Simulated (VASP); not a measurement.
# PdAu3 (Pm-3m) in VASP: single point with PBEsol+D4

Aim: the single point of PdAu3 with PBEsol+D4.

Program: VASP 6.6.1. These are calculated values, not measurements. Logs are shortened: lines on timing, memory, paths and dates and some standing lists are left out, and cuts for length are marked.

**1. The cell of the first run**

It takes space group Pm-3m (No. 221, cubic). Conventional cell: a = 4.071 Å, b = 4.071 Å, c = 4.071 Å, α = 90.00°, β = 90.00°, γ = 90.00°. Within 3.8 Å of Pd (site symmetry m-3m) lie 12 Au at 2.88 Å. Au (site symmetry 4/mmm) has 4 Pd at 2.88 Å and 8 Au at 2.88 Å within 3.8 Å.

**2. Single point, PBEsol+D4**

INCAR reads:

```
SYSTEM = PdAu3
ALGO = Normal
EDIFF = 1E-6
ENCUT = 520
GGA = PS
ISIF = 2
ISMEAR = 1
IVDW = 13
LASPH = .TRUE.
LCHARG = .TRUE.
LELF = .TRUE.
LREAL = .FALSE.
LVHAR = .TRUE.
LWAVE = .FALSE.
NBANDS = 30
NELM = 100
PREC = Accurate
SIGMA = 0.15
```

KPOINTS reads:

```
k-points
0
G
  6 6 6
  0 0 0
```

POSCAR reads:

```
PdAu3
1.0
    4.0710800000      0.0000000000      0.0000000000
    0.0000000000      4.0710800000      0.0000000000
    0.0000000000      0.0000000000      4.0710800000
Pd Au
1 3
Direct
    0.0000000000      0.0000000000      0.0000000000
    0.0000000000      0.5000000000      0.5000000000
    0.5000000000      0.0000000000      0.5000000000
    0.5000000000      0.5000000000      0.0000000000
```

Potentials or basis: VASP PAW PBE potentials, release 64 (Pd, Au).

Launch:

```
$ cat potpaw_PBE.64/Pd/POTCAR potpaw_PBE.64/Au/POTCAR > POTCAR
$ mpirun -np 1 vasp_std > vasp.out
```

OUTCAR:

```text
SYSTEM = PdAu3
   EDIFF = 1E-6
   ENCUT = 520
   GGA = PS
   ISIF = 2
   ISMEAR = 1
   IVDW = 13
   LASPH = .TRUE.
   LREAL = .FALSE.
   NELM = 100
   PREC = Accurate

 ion  position               nearest neighbor table
   1  0.000  0.000  0.000-   2 2.88   3 2.88   4 2.88   2 2.88   3 2.88   2 2.88   4 2.88   2 2.88
                             3 2.88   4 2.88   3 2.88   4 2.88
   2  0.000  0.500  0.500-   1 2.88   3 2.88   4 2.88   1 2.88   4 2.88   1 2.88   3 2.88   1 2.88
                             3 2.88   4 2.88   4 2.88   3 2.88
   3  0.500  0.000  0.500-   1 2.88   2 2.88   4 2.88   1 2.88   4 2.88   2 2.88   4 2.88   4 2.88
                             1 2.88   2 2.88   1 2.88   2 2.88
   4  0.500  0.500  0.000-   1 2.88   2 2.88   3 2.88   2 2.88   3 2.88   1 2.88   3 2.88   3 2.88
                             1 2.88   2 2.88   2 2.88   1 2.88

  LATTYP: Found a simple cubic cell.
 ALAT       =     4.0710800000

  Lattice vectors:

 A1 = (   4.0710800000,   0.0000000000,   0.0000000000)
 A2 = (   0.0000000000,   4.0710800000,   0.0000000000)
 A3 = (   0.0000000000,   0.0000000000,   4.0710800000)

Analysis of symmetry for initial positions (statically):
=====================================================================
 Subroutine PRICEL returns:
 Original cell was already a primitive cell.

 Routine SETGRP: Setting up the symmetry group for a
 simple cubic supercell.

 Subroutine GETGRP returns: Found 48 space group operations
 (whereof 48 operations were pure point group operations)
 out of a pool of 48 trial point group operations.

The static configuration has the point symmetry O_h .

Analysis of symmetry for dynamics (positions and initial velocities):
=====================================================================
 Subroutine PRICEL returns:
 Original cell was already a primitive cell.

 Routine SETGRP: Setting up the symmetry group for a
 simple cubic supercell.

 Subroutine GETGRP returns: Found 48 space group operations
 (whereof 48 operations were pure point group operations)
 out of a pool of 48 trial point group operations.

The dynamic configuration has the point symmetry O_h .

 Subroutine INISYM returns: Found 48 space group operations
 (whereof 48 operations are pure point group operations),
 and found     1 'primitive' translations

----------------------------------------------------------------------------------------

                                     Primitive cell

  volume of cell :      67.4728

  direct lattice vectors                    reciprocal lattice vectors
     4.071080000  0.000000000  0.000000000     0.245635065  0.000000000  0.000000000
     0.000000000  4.071080000  0.000000000     0.000000000  0.245635065  0.000000000
     0.000000000  0.000000000  4.071080000     0.000000000  0.000000000  0.245635065

  length of vectors
     4.071080000  4.071080000  4.071080000     0.245635065  0.245635065  0.245635065

  position of ions in fractional coordinates (direct lattice)
     0.000000000  0.000000000  0.000000000
     0.000000000  0.500000000  0.500000000
     0.500000000  0.000000000  0.500000000
     0.500000000  0.500000000  0.000000000

  ion indices of the primitive-cell ions
   primitive index   ion index
                 1           1
                 2           2
                 3           3
                 4           4

----------------------------------------------------------------------------------------

 KPOINTS: k-points

Automatic generation of k-mesh.
 Grid dimensions read from file:
 generate k-points for:    6    6    6

 Generating k-lattice:

  Cartesian coordinates                     Fractional coordinates (reciprocal lattice)
     0.040939177  0.000000000  0.000000000     0.166666667  0.000000000  0.000000000
     0.000000000  0.040939177  0.000000000     0.000000000  0.166666667  0.000000000
     0.000000000  0.000000000  0.040939177     0.000000000  0.000000000  0.166666667

  Length of vectors
     0.040939177  0.040939177  0.040939177

  Shift w.r.t. Gamma in fractional coordinates (k-lattice)
     0.000000000  0.000000000  0.000000000

 Subroutine IBZKPT returns following result:
 ===========================================

 Found     20 irreducible k-points:

 Following reciprocal coordinates:
            Coordinates               Weight
  0.000000  0.000000  0.000000      1.000000
  0.166667  0.000000  0.000000      6.000000
  0.333333  0.000000  0.000000      6.000000
  0.500000  0.000000  0.000000      3.000000
  0.166667  0.166667  0.000000     12.000000
  0.333333  0.166667  0.000000     24.000000
[... 12 lines left out ...]
  0.500000  0.500000  0.333333      6.000000
  0.500000  0.500000  0.500000      1.000000
   k-points           NKPTS =     20   k-points in BZ     NKDIM =     20   number of bands    NBANDS=     30
   number of dos      NEDOS =    301   number of ions     NIONS =      4
   total plane-waves  NPLWV =  27000
   dimension x,y,z NGX =    30 NGY =   30 NGZ =   30
   dimension x,y,z NGXF=    60 NGYF=   60 NGZF=   60
   ions per type =               1   3
   NGX,Y,Z   is equivalent  to a cutoff of  12.25, 12.25, 12.25 a.u.
   NGXF,Y,Z  is equivalent  to a cutoff of  24.50, 24.50, 24.50 a.u.
 SYSTEM =  PdAu3
   PREC   = accura    normal or accurate (medium, high low for compatibility)
   ISTART =      0    job   : 0-new  1-cont  2-samecut
   ICHARG =      2    charge: 1-file 2-atom 10-const
   ISPIN  =      1    spin polarized calculation?
   LNONCOLLINEAR =      F non collinear calculations
   LSORBIT =      F    spin-orbit coupling
   LASPH  =      T    aspherical Exc in radial PAW
   ENCUT  =  520.0 eV  38.22 Ry    6.18 a.u.   7.57  7.57  7.57*2*pi/ulx,y,z
   NELM   =    100;   NELMIN=  2; NELMDL= -5     # of ELM steps
   EDIFF  = 0.1E-05   stopping-criterion for ELM
   LREAL  =      F    real-space projection
   EDIFFG = 0.1E-04   stopping-criterion for IOM
   NSW    =      0    number of steps for IOM
   IBRION =     -1    ionic relax: 0-MD 1-quasi-New 2-CG
   NFREE  =      0    steps in history (QN), initial steepest desc. (CG)
   ISIF   =      2    stress and relaxation
   ISYM   =      2    0-nonsym 1-usesym 2-fastsym
   POTIM  = 0.5000    time-step for ionic-motion
   TEBEG  =    0.0;   TEEND  =   0.0 temperature during run
   PSTRESS=    0.0 pullay stress
   NELECT =      43.0000    total number of electrons
   NUPDOWN=      -1.0000    fix difference up-down
   EMIN   =  10.00;   EMAX   =-10.00  energy-range for DOS
   EFERMI =   0.00;   METHOD = LEGACY
   ISMEAR =     1;   SIGMA  =   0.15  broadening in eV -4-tet -1-fermi 0-gaus
   EFERMI_NEDOS =   21; number of points for ismear=-14 and -15
   IALGO  =     38    algorithm
   IMIX   =      4    mixing-type and parameters
     AMIX     =   0.40;   BMIX     =  1.00
     AMIX_MAG =   1.60;   BMIX_MAG =  1.00
  volume/ion in A,a.u.               =      16.87       113.83
  Fermi-wavevector in a.u.,A,eV,Ry     =   1.408817  2.662279 27.004384  1.984766
  Thomas-Fermi vector in A             =   2.530936
   LORBIT       =      0    0 simple, 1 ext, 2 COOP (PROOUT), +10 PAW based schemes
   GGA     = PS    functional components
   LHFCALC =     F    Hartree Fock is set to
   AEXX    =    0.0000 exact exchange contribution
   IVDW    =    13    specifies the selected vdW correction
   LEPSILON=     F    determine dielectric tensor
   LRPA    =     F    only Hartree local field effects (RPA)
 non-spin polarized calculation
 Methfessel and Paxton  Order N= 1 SIGMA  =   0.15
  energy-cutoff  :      520.00
  volume of cell :       67.47
 maximum number of plane-waves:      1856
   NGX = 15   NGY = 15   NGZ = 15

 number of electron      42.9999990 magnetization

 Free energy of the ion-electron system (eV)
  ---------------------------------------------------
  ext. energy  EPLUGINS =         0.00000000
  ---------------------------------------------------
  free energy    TOTEN  =       -18.01321349 eV

  energy without entropy =      -18.01236198  energy(sigma->0) =      -18.01292965

 E-fermi :   8.6805     XC(G=0): -12.8453

 val. band max:        8.6544979694   @ k =   0.3333   0.1667   0.1667
 cond. band min:       8.8126876931   @ k =   0.5000   0.5000   0.3333
 fundamental gap:      0.1581897237
 Fermi energy:         8.6805433590

 k-point     1 :       0.0000    0.0000    0.0000
  band No.  band energies     occupation
      1      -0.2781      2.00000
      2       2.1705      2.00000
      3       2.5663      2.00000
      4       2.5663      2.00000
      5       2.6586      2.00000
      6       2.6586      2.00000
[... 22 lines left out ...]
     29      19.4328      0.00000
     30      19.4328      0.00000

 k-point     2 :       0.1667    0.0000    0.0000
  band No.  band energies     occupation
      1       0.0357      2.00000
      2       2.3477      2.00000
      3       2.6730      2.00000
      4       2.7614      2.00000
      5       2.7951      2.00000
      6       2.8323      2.00000
[... 22 lines left out ...]
     29      19.0223      0.00000
     30      19.1100      0.00000

 k-point     3 :       0.3333    0.0000    0.0000
  band No.  band energies     occupation
      1       0.8970      2.00000
      2       2.7108      2.00000
      3       2.9151      2.00000
      4       3.0283      2.00000
      5       3.3436      2.00000
      6       3.3436      2.00000
[... 22 lines left out ...]
     29      18.7014      0.00000
     30      19.0012      0.00000

 k-point     4 :       0.5000    0.0000    0.0000
  band No.  band energies     occupation
      1       1.6838      2.00000
      2       2.6540      2.00000
      3       3.1429      2.00000
      4       3.2334      2.00000
      5       3.8245      2.00000
      6       4.0007      2.00000
[... 484 lines left out ...]
     29      23.3985      0.00000
     30      23.5733      0.00000

 k-point    19 :       0.5000    0.5000    0.3333
  band No.  band energies     occupation
      1       2.2504      2.00000
      2       2.2504      2.00000
      3       2.2790      2.00000
      4       2.6423      2.00000
      5       4.3358      2.00000
      6       4.3358      2.00000
[... 22 lines left out ...]
     29      23.5164      0.00000
     30      23.6839      0.00000

 k-point    20 :       0.5000    0.5000    0.5000
  band No.  band energies     occupation
      1       2.0870      2.00000
      2       2.0870      2.00000
      3       2.0870      2.00000
      4       2.4668      2.00000
      5       4.3662      2.00000
      6       4.3662      2.00000
[... 22 lines left out ...]
     29      23.3084      0.00000
     30      23.5078      0.00000

------------------------ aborting loop because EDIFF is reached ----------------------------------------

  DFT-D4 for vdW energy calculation

  Edisp (eV):   -1.47014

  FORCE on cell =-STRESS in cart. coord.  units (eV):
  Direction    XX          YY          ZZ          XY          YZ          ZX
  --------------------------------------------------------------------------------------
  -------------------------------------------------------------------------------------
  Total      -3.79781    -3.79781    -3.79781    -0.00000     0.00000    -0.00000
  in kB     -90.18089   -90.18089   -90.18089    -0.00000     0.00000    -0.00000
  external pressure =      -90.18 kB  Pullay stress =        0.00 kB

 VOLUME and BASIS-vectors are now :
 -----------------------------------------------------------------------------
  energy-cutoff  :      520.00
  volume of cell :       67.47
      direct lattice vectors                 reciprocal lattice vectors
     4.071080000  0.000000000  0.000000000     0.245635065  0.000000000  0.000000000
     0.000000000  4.071080000  0.000000000     0.000000000  0.245635065  0.000000000
     0.000000000  0.000000000  4.071080000     0.000000000  0.000000000  0.245635065

 POSITION                                       TOTAL-FORCE (eV/Angst)
 -----------------------------------------------------------------------------------
      0.00000      0.00000      0.00000         0.000000      0.000000      0.000000
      0.00000      2.03554      2.03554         0.000000      0.000000      0.000000
      2.03554      0.00000      2.03554         0.000000      0.000000      0.000000
      2.03554      2.03554      0.00000         0.000000      0.000000      0.000000
 -----------------------------------------------------------------------------------
    total drift:                                0.000000      0.000000     -0.000000

  FREE ENERGIE OF THE ION-ELECTRON SYSTEM (eV)
  ---------------------------------------------------
  free  energy   TOTEN  =       -19.4833525376 eV

  energy  without entropy=      -19.4825010187  energy(sigma->0) =      -19.48306870
```

It took 17 s on 1 thread of Intel Xeon 6975P-C (Granite Rapids), shared host; peak memory 0.18 GiB.

What came out:

* Free energy: -19.4834 eV
* Pressure: -9.0 GPa
* Dispersion energy per atom: -0.368 eV

Caveat: the PAW data sets were made with another functional, which shifts forces and pressure a little; spin-orbit coupling is left out, which moves the levels of the heavy elements; pairwise dispersion overbinds metals, which lowers pressure and volume.
